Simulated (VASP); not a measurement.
# SrZn2Ge2: cell size and functional, part 2 of 2

How much does the relaxed cell of SrZn2Ge2 depend on the functional? The starting structure is a cell with measured lattice constants from the literature and the atomic positions of a computed structure of the Materials Project. The first relaxation on each setting starts from this cell expanded by 3 % in volume.

VASP 6.6.1.

Results so far: PBEsol 19.79 Å³ an atom; LDA 19.05 Å³ an atom.

### Step 4. Relaxation with PBE

Level of this step: PBE; plane waves and PAW (Sr_sv, Ge_d, Zn) (VASP).

PBE, the usual starting point, adds the gradient of the density.

File INCAR:

```
SYSTEM = SrZn2Ge2
PREC = Accurate
ENCUT = 450
EDIFF = 1E-06
NELM = 100
ISMEAR = 1
SIGMA = 0.15
LREAL = .FALSE.
ALGO = Normal
GGA = PE
NBANDS = 38
LORBIT = 11
LWAVE = .FALSE.
LCHARG = .FALSE.
KPAR = 8
IBRION = 2
NSW = 50
ISIF = 3
EDIFFG = -0.006
```

File POSCAR:

```
SrZn2Ge2
1.0
   -4.4344780751      0.0000000000      0.0000000000
    0.0000000000      4.4344780751      0.0000000000
    2.2172390376     -2.2172390376     -5.3686370866
Sr Ge Zn
1 2 2
Direct
    0.0000000000      0.0000000000      0.0000000000
    0.6204147300      0.6204147300      0.2408294600
    0.3795852700      0.3795852700      0.7591705400
    0.7500000000      0.2500000000      0.5000000000
    0.2500000000      0.7500000000      0.5000000000
```

File KPOINTS:

```
Automatic mesh
0
Gamma
8 8 8
0 0 0
```

PAW data sets: Sr_sv, Ge_d and Zn (PBE family, release 64).

The run is started by

```sh
$ mpirun -np 8 vasp_std
```

Log:

```text
[banner, memory and clock lines left out]
running    8 mpi-ranks, on    1 nodes
[...]
[... a notice as in an earlier step ...]

 LDA part: xc-table for (Slater+PW92), standard interpolation
 POSCAR, INCAR and KPOINTS ok, starting setup
[...]
entering main loop
       N       E                     dE             d eps       ncg     rms          rms(c)
DAV:   1     0.553733428291E+03    0.55373E+03   -0.27750E+04  5200   0.324E+03
DAV:   2     0.746454954031E+02   -0.47909E+03   -0.46317E+03  4484   0.775E+02
DAV:   3    -0.105864339383E+02   -0.85232E+02   -0.84073E+02  4826   0.202E+02
DAV:   4    -0.152306415534E+02   -0.46442E+01   -0.46166E+01  5884   0.511E+01
[...]
DAV:  12    -0.147026623552E+02   -0.31179E-05   -0.13731E-05  5106   0.236E-02    0.787E-03
DAV:  13    -0.147026634478E+02   -0.10926E-05   -0.21667E-06  4140   0.103E-02    0.175E-03
DAV:  14    -0.147026635130E+02   -0.65178E-07   -0.35784E-07  3076   0.490E-03
   1 F= -.14702664E+02 E0= -.14702705E+02  d E =-.147027E+02
[... from here on, the cycles between the ionic steps are left out ...]
   2 F= -.14703626E+02 E0= -.14703673E+02  d E =-.962238E-03
   3 F= -.14703535E+02 E0= -.14703581E+02  d E =-.871447E-03
   4 F= -.14703615E+02 E0= -.14703662E+02  d E =-.951436E-03
   5 F= -.14703621E+02 E0= -.14703668E+02  d E =-.957654E-03
   6 F= -.14703624E+02 E0= -.14703671E+02  d E =-.960211E-03
   7 F= -.14703667E+02 E0= -.14703728E+02  d E =-.437225E-04
   8 F= -.14703682E+02 E0= -.14703758E+02  d E =-.585790E-04
   9 F= -.14703694E+02 E0= -.14703789E+02  d E =-.114620E-04
  10 F= -.14703692E+02 E0= -.14703782E+02  d E =-.944477E-05
  11 F= -.14703693E+02 E0= -.14703786E+02  d E =-.107119E-04
  12 F= -.14703701E+02 E0= -.14703807E+02  d E =-.782994E-05
 trial-energy change:   -0.000008  1 .order   -0.000012   -0.000020   -0.000004
 step:   0.8864(harm=  0.8864)  dis= 0.00013  next Energy=   -14.703705 (dE=-0.124E-04)
 reached required accuracy - stopping structural energy minimisation
```

It took 5 min on 8 MPI ranks of AMD EPYC 7R13 (Zen 3), shared host; peak memory 2.8 GiB; 39 min of CPU time.

OUTCAR, selected parts (step 4):

```text
  Total       -0.0126286     -0.0126286     -0.0043609      0.0000000     -0.0000000      0.0000000
  in kB       -0.1929733     -0.1929733     -0.0666366      0.0000000     -0.0000000      0.0000000
  external PRESSURE =      -0.1508610 kB  Pullay stress =       0.0000000 kB

 POSITION                                       TOTAL-FORCE (eV/Angst)
 -----------------------------------------------------------------------------------
     -0.00000     -0.00000     -0.00000        -0.000000      0.000000      0.000000
     -2.21093      2.21093     -1.28692         0.000000     -0.000000     -0.002459
      0.00000     -0.00000     -4.07549        -0.000000      0.000000      0.002459
     -2.21093     -0.00000     -2.68120        -0.000000      0.000000      0.000000
      0.00000      2.21093     -2.68120        -0.000000      0.000000      0.000000
 -----------------------------------------------------------------------------------
    total drift:                               -0.000000      0.000000      0.000000

  FREE ENERGIE OF THE ION-ELECTRON SYSTEM (eV)
  ---------------------------------------------------
  free  energy   TOTEN  =       -14.7037008450 eV

  energy  without entropy=      -14.7040194474  energy(sigma->0) =      -14.70380705

[... 2 parts as in an earlier step ...]

[... 2 further parts left out ...]
[key lines of the parts left out:]
E-fermi :   4.4005
```

Logs of long relaxations may skip ionic steps without a mark.

With PBE the relaxed cell holds 20.970 Å³ an atom, +2.30 % against the measured cell, with a = 4.422 Å and c = 10.725 Å. That is +5.99 % from PBEsol.

### Step 5. Relaxation with PBEsol + D3(BJ)

D3 with Becke-Johnson damping keeps a finite attraction at short range. This run starts from the cell of an earlier relaxation, which isn't shown; the restart sets up the plane waves anew.

INCAR, as its differences from that of step 4:

```diff
@@ -9,3 +9,4 @@
 ALGO = Normal
-GGA = PE
+GGA = PS
+IVDW = 12
 NBANDS = 38
```

File POSCAR:

```
SrZn2Ge2
1.0
   -4.2865567465      0.0000000000      0.0000000000
    0.0000000000      4.2865567465      0.0000000000
    2.1432783733     -2.1432783733     -5.1563257874
Sr Ge Zn
1 2 2
Direct
    0.0000000000      0.0000000000      0.0000000000
    0.6200745642      0.6200745642      0.2401491285
    0.3799254358      0.3799254358      0.7598508715
    0.7500000000      0.2500000000      0.5000000000
    0.2500000000      0.7500000000      0.5000000000
```

KPOINTS is that of step 4.

The run is started by

```sh
$ mpirun -np 8 vasp_std
```

Log:

```text
[banner, memory and clock lines left out]
running    8 mpi-ranks, on    1 nodes
[...]
[... a notice as in an earlier step ...]

 [... a notice as in an earlier step ...]

 LDA part: xc-table for (Slater+PW92), standard interpolation
 POSCAR, INCAR and KPOINTS ok, starting setup
[...]
entering main loop
       N       E                     dE             d eps       ncg     rms          rms(c)
DAV:   1     0.551929626868E+03    0.55193E+03   -0.27458E+04  5224   0.339E+03
DAV:   2     0.726421000313E+02   -0.47929E+03   -0.46225E+03  4484   0.775E+02
DAV:   3    -0.130889332404E+02   -0.85731E+02   -0.84552E+02  4882   0.205E+02
DAV:   4    -0.176331619820E+02   -0.45442E+01   -0.45141E+01  5930   0.512E+01
[...]
DAV:  11    -0.167991973403E+02   -0.84462E-05   -0.25746E-04  5536   0.128E-01    0.213E-02
DAV:  12    -0.167992001887E+02   -0.28484E-05   -0.24062E-05  5376   0.439E-02    0.925E-03
DAV:  13    -0.167992007994E+02   -0.61069E-06   -0.39517E-06  5146   0.190E-02
   1 F= -.18645112E+02 E0= -.18645229E+02  d E =-.186451E+02
[...]
N       E                     dE             d eps       ncg     rms          rms(c)
DAV:   1    -0.167989812056E+02    0.21898E-03   -0.60514E-02  5210   0.327E+00    0.456E-01
DAV:   2    -0.167955159918E+02    0.34652E-02   -0.12030E-02  5326   0.167E+00    0.181E-01
DAV:   3    -0.167948791980E+02    0.63679E-03   -0.75049E-04  6796   0.335E-01    0.862E-02
DAV:   4    -0.167947066299E+02    0.17257E-03   -0.27035E-04  7028   0.113E-01    0.517E-02
DAV:   5    -0.167947055572E+02    0.10727E-05   -0.26068E-05  5838   0.373E-02    0.416E-02
DAV:   6    -0.167947034056E+02    0.21516E-05   -0.80682E-06  5850   0.300E-02    0.585E-03
DAV:   7    -0.167947039614E+02   -0.55584E-06   -0.20365E-06  3608   0.141E-02
   2 F= -.18645223E+02 E0= -.18645345E+02  d E =-.110405E-03
 trial-energy change:   -0.000110  1 .order   -0.000121   -0.000204   -0.000037
 step:   1.4986(harm=  1.2215)  dis= 0.00011  next Energy=   -18.645231 (dE=-0.118E-03)
 reached required accuracy - stopping structural energy minimisation
```

Elapsed: 81 s, on 8 MPI ranks; peak memory 2.5 GiB.

Parts of OUTCAR (step 5):

```text
 Edisp (eV)   -1.84591

 Edisp (eV)   -1.85052

  Total      -0.01195    -0.01195    -0.02078     0.00000    -0.00000     0.00000
  in kB      -0.20258    -0.20258    -0.35230     0.00000    -0.00000     0.00000
  external pressure =       -0.25 kB  Pullay stress =        0.00 kB

 POSITION                                       TOTAL-FORCE (eV/Angst)
 -----------------------------------------------------------------------------------
      0.00000     -0.00000     -0.00000         0.000000     -0.000000      0.000000
     -2.14160      2.14160     -1.23714        -0.000000      0.000000      0.002728
     -0.00000      0.00000     -3.91472         0.000000     -0.000000     -0.002728
     -2.14160     -0.00000     -2.57593        -0.000000     -0.000000     -0.000000
      0.00000      2.14160     -2.57593        -0.000000     -0.000000      0.000000
 -----------------------------------------------------------------------------------
    total drift:                               -0.000000      0.000000      0.000000

  FREE ENERGIE OF THE ION-ELECTRON SYSTEM (eV)
  ---------------------------------------------------
  free  energy   TOTEN  =       -18.6452226356 eV

  energy  without entropy=      -18.6455899849  energy(sigma->0) =      -18.64534509

[... 2 parts as in an earlier step ...]

[... 2 further parts left out ...]
[key lines of the parts left out:]
E-fermi :   5.0959
```

With PBEsol + D3(BJ) the relaxed cell holds 18.903 Å³ an atom, -7.79 % against the measured cell, with a = 4.283 Å and c = 10.304 Å. That is -4.46 % from PBEsol.

### Step 6. Relaxation with r2SCAN

r2SCAN adds the kinetic-energy density, costs more than a GGA and is run with LASPH. This run starts from the cell of an earlier relaxation, which isn't shown; the restart sets up the plane waves anew.

INCAR, as its differences from that of step 5:

```diff
@@ -9,4 +9,4 @@
 ALGO = Normal
-GGA = PS
-IVDW = 12
+METAGGA = R2SCAN
+LASPH = .TRUE.
 NBANDS = 38
```

File POSCAR:

```
SrZn2Ge2
1.0
   -4.3807817522      0.0000000000      0.0000000000
    0.0000000000      4.3807817522      0.0000000000
    2.1903908761     -2.1903908761     -5.2738739447
Sr Ge Zn
1 2 2
Direct
    0.0000000000      0.0000000000      0.0000000000
    0.6202264052      0.6202264052      0.2404528104
    0.3797735948      0.3797735948      0.7595471896
    0.7500000000      0.2500000000      0.5000000000
    0.2500000000      0.7500000000      0.5000000000
```

KPOINTS is that of step 5.

The run is started by

```sh
$ mpirun -np 8 vasp_std
```

Log:

```text
[banner, memory and clock lines left out]
running    8 mpi-ranks, on    1 nodes
[...]
[... a notice as in an earlier step ...]

 [... a notice as in an earlier step ...]

 LDA part: xc-table for (None), standard interpolation
 POSCAR, INCAR and KPOINTS ok, starting setup
[...]
entering main loop
       N       E                     dE             d eps       ncg     rms          rms(c)
DAV:   1     0.514961563681E+03    0.51496E+03   -0.28462E+04  5186   0.340E+03
DAV:   2     0.217831415058E+02   -0.49318E+03   -0.47603E+03  4484   0.803E+02
DAV:   3    -0.668983127840E+02   -0.88681E+02   -0.87454E+02  4846   0.209E+02
DAV:   4    -0.719305792757E+02   -0.50323E+01   -0.49900E+01  6186   0.534E+01
[...]
DAV:  11    -0.627484178649E+02    0.12176E-03   -0.40784E-04  5806   0.184E-01    0.370E-02
DAV:  12    -0.627484463044E+02   -0.28440E-04   -0.49263E-05  5484   0.509E-02    0.161E-02
DAV:  13    -0.627484467295E+02   -0.42506E-06   -0.52407E-06  4698   0.162E-02
   1 F= -.62748447E+02 E0= -.62748482E+02  d E =-.627484E+02
[...]
reached required accuracy - stopping structural energy minimisation
```

Elapsed: 2.7 min, on 8 MPI ranks; peak memory 2.4 GiB; 22 min of CPU time.

Parts of OUTCAR (step 6):

```text
  Total        0.0103157      0.0103157      0.0024044      0.0000000      0.0000000      0.0000000
  in kB        0.1632962      0.1632962      0.0380611      0.0000000      0.0000000      0.0000000
  external PRESSURE =       0.1215511 kB  Pullay stress =       0.0000000 kB

 POSITION                                       TOTAL-FORCE (eV/Angst)
 -----------------------------------------------------------------------------------
      0.00000      0.00000      0.00000        -0.000000      0.000000      0.000000
     -2.19039      2.19039     -1.26812         0.000000      0.000000     -0.002257
      0.00000      0.00000     -4.00576        -0.000000     -0.000000      0.002257
     -2.19039      0.00000     -2.63694         0.000000     -0.000000     -0.000000
      0.00000      2.19039     -2.63694        -0.000000      0.000000      0.000000
 -----------------------------------------------------------------------------------
    total drift:                                0.000000      0.000000     -0.000000

  FREE ENERGIE OF THE ION-ELECTRON SYSTEM (eV)
  ---------------------------------------------------
  free  energy   TOTEN  =       -62.7484467295 eV

  energy  without entropy=      -62.7485511182  energy(sigma->0) =      -62.74848153

[... 2 parts as in an earlier step ...]

[... 2 further parts left out ...]
[key lines of the parts left out:]
E-fermi :   4.7262
```

With r2SCAN the relaxed cell holds 20.242 Å³ an atom, -1.25 % against the measured cell, with a = 4.381 Å and c = 10.548 Å. That is +2.31 % from PBEsol.

### Step 7. Relaxation with r2SCAN + rVV10

rVV10 adds a nonlocal correlation energy for dispersion. This run starts from the cell of an earlier relaxation, which isn't shown and was stopped at its time limit.

INCAR, as its differences from that of step 6:

```diff
@@ -10,2 +10,6 @@
 METAGGA = R2SCAN
+LUSE_VDW = .TRUE.
+IVDW_NL = 2
+BPARAM = 11.95
+CPARAM = 0.0093
 LASPH = .TRUE.
```

File POSCAR:

```
SrZn2Ge2
1.0
   -4.3605815748      0.0000000000      0.0000000000
    0.0000000000      4.3605815748      0.0000000000
    2.1802907875     -2.1802907875     -5.2499072281
Sr Ge Zn
1 2 2
Direct
    0.0000000000      0.0000000000      0.0000000000
    0.6201316251      0.6201316251      0.2402632502
    0.3798683749      0.3798683749      0.7597367498
    0.7500000000      0.2500000000      0.5000000000
    0.2500000000      0.7500000000      0.5000000000
```

KPOINTS is that of step 6.

The run is started by

```sh
$ mpirun -np 8 vasp_std
```

Log:

```text
[banner, memory and clock lines left out]
running    8 mpi-ranks, on    1 nodes
[...]
[... a notice as in an earlier step ...]

|                                                                             |
|               ----> ADVICE to this user running VASP <----                  |
|                                                                             |
|     You have switched on vdW-DFT.                                           |
|     This routine was written and supplied by Jiri Klimes. We recommend      |
|     that you carefully read and cite the following publications:            |
|       J. Klimes, D.R. Bowler, A. Michelides                                 |
|          J. Phys.: Cond Matt. 22 022201 (2010)                              |
|       J. Klimes, D.R. Bowler, A. Michelides                                 |
|          Phys. Rev. B. 83, 195131 (2011)                                    |
|     and references therein.                                                 |
[...]
DAV:   7    -0.610431579441E+02    0.61664E-06   -0.31285E-07  2746   0.429E-03
Total rVV10 correction in eV:      1.6981179    63.9978420
Total rVV10 correction in eV:      1.6981179    63.9978420
Total rVV10 correction in eV:      1.6981179    63.9978420
Total rVV10 correction in eV:      1.6981179    63.9978420
Total rVV10 correction in eV:      1.6981179    63.9978420
Total rVV10 correction in eV:      1.6981179    63.9978420
Total rVV10 correction in eV:      1.6981179    63.9978420
Total rVV10 correction in eV:      1.6981179    63.9978420
Total rVV10 correction in eV:      1.6981189    63.9978420
Total rVV10 correction in eV:      1.6981189    63.9978420
Total rVV10 correction in eV:      1.6981189    63.9978420
Total rVV10 correction in eV:      1.6981189    63.9978420
Total rVV10 correction in eV:      1.6981189    63.9978420
Total rVV10 correction in eV:      1.6981189    63.9978420
Total rVV10 correction in eV:      1.6981189    63.9978420
Total rVV10 correction in eV:      1.6981189    63.9978420
   2 F= -.61043158E+02 E0= -.61043206E+02  d E =-.513846E-04
 trial-energy change:   -0.000051  1 .order   -0.000021   -0.000067    0.000026
 step:   0.9006(harm=  0.7239)  dis= 0.00030  next Energy=   -61.043159 (dE=-0.526E-04)
 reached required accuracy - stopping structural energy minimisation
```

The job ended after 6.4 min (8 MPI ranks; peak memory 3.6 GiB).

OUTCAR, selected parts (step 7):

```text
  Total        0.0289085      0.0289085      0.0097123      0.0000000      0.0000000     -0.0000000
  in kB        0.4645872      0.4645872      0.1560860      0.0000000      0.0000000     -0.0000000
  external PRESSURE =       0.3617535 kB  Pullay stress =       0.0000000 kB

 POSITION                                       TOTAL-FORCE (eV/Angst)
 -----------------------------------------------------------------------------------
     -2.17949      2.17949     -5.24687        -0.000000      0.000000     -0.000000
     -2.17949      2.17949     -1.26096         0.000000     -0.000000     -0.001955
      0.00000     -0.00000     -3.98591        -0.000000      0.000000      0.001955
     -2.17949     -0.00000     -2.62344        -0.000000     -0.000000     -0.000000
      0.00000      2.17949     -2.62344         0.000000      0.000000     -0.000000
 -----------------------------------------------------------------------------------
    total drift:                               -0.000000      0.000000      0.000000

  FREE ENERGIE OF THE ION-ELECTRON SYSTEM (eV)
  ---------------------------------------------------
  free  energy   TOTEN  =       -61.0431579441 eV

  energy  without entropy=      -61.0433029830  energy(sigma->0) =      -61.04320629

[... 2 parts as in an earlier step ...]

[... 2 further parts left out ...]
[key lines of the parts left out:]
E-fermi :   4.8205
```

With r2SCAN + rVV10 the relaxed cell holds 19.939 Å³ an atom, -2.73 % against the measured cell, with a = 4.359 Å and c = 10.494 Å. That is +0.78 % from PBEsol.

### Step 8. All runs side by side

```csv
level,volume (Å³/atom),against the measured cell (%),a (Å),c (Å),pressure left (GPa),core minutes
PBEsol,19.785,-3.48,4.3471,10.4696,0.01,85.9
LDA,19.048,-7.08,4.3012,10.2963,-0.03,53.5
PBE,20.97,2.3,4.4219,10.7248,-0.02,39.7
PBEsol + D3(BJ),18.903,-7.79,4.2832,10.3037,-0.03,56.0
r2SCAN,20.242,-1.25,4.3808,10.5477,0.01,160.0
r2SCAN + rVV10,19.939,-2.73,4.359,10.4937,0.04,257.0
```

Core minutes are wall time times ranks, summed over the relaxations behind a row (those for a bulk modulus apart), on shared hosts.

### Step 9. Results

```yaml
volume_pbesol: 19.79 Å³/atom
volume_lda: 19.05 Å³/atom
volume_pbe: 20.97 Å³/atom
volume_pbesol_d3_bj: 18.90 Å³/atom
volume_r2scan: 20.24 Å³/atom
volume_r2scan_rvv10: 19.94 Å³/atom
```

In words: Across 6 levels the volume of SrZn2Ge2 spans 10.9 %, from 18.90 Å³ an atom (PBEsol + D3(BJ)) to 20.97 Å³ (PBE). Against the measured volume of the starting structure, r2SCAN comes nearest (-1.3 %) and PBEsol + D3(BJ) lies farthest (-7.8 %). The measured cell holds zero-point expansion and, unless it was taken cold, thermal expansion, which the runs lack, so small differences decide nothing. Adding D3(BJ) to PBEsol changes the volume by -4.5 %. Adding rVV10 to r2SCAN changes the volume by -1.5 %. LASPH is on in some of these runs and off in others, which adds a little to the differences. All runs keep the symmetry of the start, so they can't find a distortion of lower symmetry. Further runs on this material are not shown.

[Lines on the potential files, build, host, timing and source positions are cut from VASP's logs without a mark.]

[Logs are printed without paths, hosts, clocks, repeated set-up lines and the standing remarks that a program may print on its own settings, such as how far it seeks lower states.]

[Hosts, paths, dates, database ids (printed as entryN), source tags and the programs' standing remarks are cut or masked in the printed files.]
